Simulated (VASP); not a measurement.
# A VASP 6.6.1 single-point calculation on H$_{3}$BrO

INCAR

```
LREAL = .FALSE.
PREC = Accurate
LCHARG = .FALSE.
NELM = 120
ISMEAR = 2
NSW = 0
IBRION = -1
ISIF = 2
EDIFF = 1E-7
GGA = PE
NBANDS = 16
LASPH = .TRUE.
ENCUT = 520
LWAVE = .FALSE.
SIGMA = 0.1
```

KPOINTS

```
KPOINTS created by Atomic Simulation Environment
0
Gamma
6 6 6
0 0 0
```

POSCAR

```
H  Br O
 1.0000000000000000
     3.2853180500999999   -2.5765183312000000    0.1448882263000000
     3.2853180500999999    2.5765183312000000    0.1448882263000000
    -1.4480935301000000    0.0000000000000000    3.8354469856000000
 H   Br  O
   3   1   1
Cartesian
  1.5447418161225370  0.0000000000000000  1.4559354146111667
  2.1516129211583261 -0.8305352290652620  2.7553894418901503
  2.1516129211583266  0.8305352290652619  2.7553894418901503
 -1.3444628951119972  0.0000000000000000  3.7707326875747000
  2.2505757808572557 -0.0000000000000001  2.1842773078882964
```

The recommended PBE PAW datasets give the neutral cell 16 valence electrons.

Command

```
mpirun -np 1 vasp_std
```

OSZICAR

```
N       E                     dE             d eps       ncg     rms          rms(c)
DAV:   1     0.641225868167E+02    0.64123E+02   -0.69595E+03  2176   0.845E+02
DAV:   2    -0.164927984743E+02   -0.80615E+02   -0.74940E+02  3032   0.182E+02
DAV:   3    -0.216011040807E+02   -0.51083E+01   -0.50909E+01  2712   0.453E+01
DAV:   4    -0.216355118085E+02   -0.34408E-01   -0.34408E-01  2744   0.443E+00
DAV:   5    -0.216357565430E+02   -0.24473E-03   -0.24238E-03  2760   0.350E-01    0.696E+00
DAV:   6    -0.206558007213E+02    0.97996E+00   -0.23199E+00  2312   0.122E+01    0.294E+00
DAV:   7    -0.206460812544E+02    0.97195E-02   -0.13277E-01  2640   0.259E+00    0.183E+00
DAV:   8    -0.206571997601E+02   -0.11119E-01   -0.28287E-02  2640   0.117E+00    0.351E-01
DAV:   9    -0.206586575946E+02   -0.14578E-02   -0.14229E-03  2936   0.344E-01    0.976E-02
DAV:  10    -0.206590476582E+02   -0.39006E-03   -0.43228E-04  2416   0.158E-01    0.409E-02
DAV:  11    -0.206590848207E+02   -0.37163E-04   -0.31371E-05  2928   0.455E-02    0.161E-02
DAV:  12    -0.206591012014E+02   -0.16381E-04   -0.21224E-05  2352   0.340E-02    0.384E-03
DAV:  13    -0.206591015304E+02   -0.32903E-06   -0.96857E-07  3136   0.860E-03    0.197E-03
DAV:  14    -0.206591015791E+02   -0.48659E-07   -0.12452E-07  1936   0.269E-03
   1 F= -.20659102E+02 E0= -.20659094E+02  d E =-.300212E-04
```

From OUTCAR

```
k-points           NKPTS =     68   k-points in BZ     NKDIM =     68   number of bands    NBANDS=     16

   NELECT =      16.0000    total number of electrons

   dimension x,y,z NGX =    32 NGY =   32 NGZ =   30
   dimension x,y,z NGXF=    64 NGYF=   64 NGZF=   60

  energy-cutoff  :      520.00
  volume of cell :       66.01
      direct lattice vectors                 reciprocal lattice vectors
     3.285318050 -2.576518331  0.144888226     0.149699641 -0.194060331  0.056519900
     3.285318050  2.576518331  0.144888226     0.149699641  0.194060331  0.056519900
    -1.448093530  0.000000000  3.835446986    -0.011310137  0.000000000  0.256455602

 k-points in reciprocal lattice and weights: KPOINTS created by Atomic Simulation Env
   0.00000000  0.00000000  0.00000000       0.005
   0.16666667  0.00000000 -0.00000000       0.019
   0.33333333  0.00000000  0.00000000       0.019
   0.50000000  0.00000000  0.00000000       0.009
   0.16666667  0.16666667 -0.00000000       0.009
   0.33333333  0.16666667  0.00000000       0.019
   0.50000000  0.16666667 -0.00000000       0.019
  -0.33333333  0.16666667 -0.00000000       0.019
   ...

 E-fermi :  -1.1863

 k-point     1 :       0.0000    0.0000    0.0000
  band No.  band energies     occupation
      1     -23.1917      2.00000
      2     -14.0964      2.00000
      3     -10.2190      2.00000
      4     -10.1717      2.00000
      5      -5.3279      2.00000
      6      -1.8416      2.00000
      7      -1.7975      2.00000
      8      -1.2401      1.91803
      9       3.0656      0.00000
     10       6.7803      0.00000
     11       6.9503      0.00000
     12       8.2281      0.00000
     13       8.3788      0.00000
     14      10.9271      0.00000
     15      11.7746      0.00000
     16      12.9394      0.00000

 k-point     2 :       0.1667    0.0000   -0.0000
  band No.  band energies     occupation
      1     -23.1856      2.00000
      2     -14.1300      2.00000
      3     -10.1837      2.00000
      4     -10.1177      2.00000
      5      -5.3531      2.00000
      6      -2.2107      2.00000
      7      -1.8349      2.00000
      8      -1.3179      2.05347
      9       3.7070      0.00000
     10       6.9697      0.00000
     11       7.0837      0.00000
     12       8.3546      0.00000
     13       8.4779      0.00000
     14      10.2714      0.00000
     15      11.6545      0.00000
     16      12.1129      0.00000

 k-point     3 :       0.3333    0.0000    0.0000
  band No.  band energies     occupation
      1     -23.1735      2.00000
      2     -14.1954      2.00000
      3     -10.1659      2.00000
      4      -9.9507      2.00000
      5      -5.4067      2.00000
      6      -2.8830      2.00000
      7      -1.8878      2.00000
      8      -1.3799      1.99064
      9       4.9528      0.00000
     10       7.2141      0.00000
     11       7.4206      0.00000
     12       8.3749      0.00000
     13       8.6755      0.00000
     14       9.6064      0.00000
     15      10.9777      0.00000
     16      12.0688      0.00000

 ...

  Total        0.5885139      0.6803810      0.7799149      0.0000000      0.0000000      0.0658775
  in kB       14.2836380     16.5133153     18.9290736      0.0000000      0.0000000      1.5988932
  external PRESSURE =      16.5753423 kB  Pullay stress =       0.0000000 kB

 POSITION                                       TOTAL-FORCE (eV/Angst)
 -----------------------------------------------------------------------------------
      1.54474      0.00000      1.45594        -0.291179      0.000000     -0.348435
      2.15161     -0.83054      2.75539        -0.014053     -0.381570      0.245080
      2.15161      0.83054      2.75539        -0.014053      0.381570      0.245080
     -1.34446      0.00000      3.77073         0.036943      0.000000     -0.016266
      2.25058      0.00000      2.18428         0.282342      0.000000     -0.125460
 -----------------------------------------------------------------------------------
    total drift:                               -0.000578      0.000000      0.000131

  FREE ENERGIE OF THE ION-ELECTRON SYSTEM (eV)
  ---------------------------------------------------
  free  energy   TOTEN  =       -20.6591015791 eV

  energy  without entropy=      -20.6590715579  energy(sigma->0) =      -20.65909407
```

It converged. Results: gap between bands v and c on the k mesh 4.31 eV; least direct gap on the k mesh 4.31 eV; pressure 1.7 GPa; largest force 0.45 eV/Å. Band v is the last that the valence electrons fill when counted band by band, and c is the next.

On sound settings PBE gives a gap of 4.31 eV on its mesh and a pressure of 1.7 GPa for the intended cell.

The run took about 40 s on one core of a shared host (Intel Xeon Platinum 8488C) and held 0.23 GiB at most.
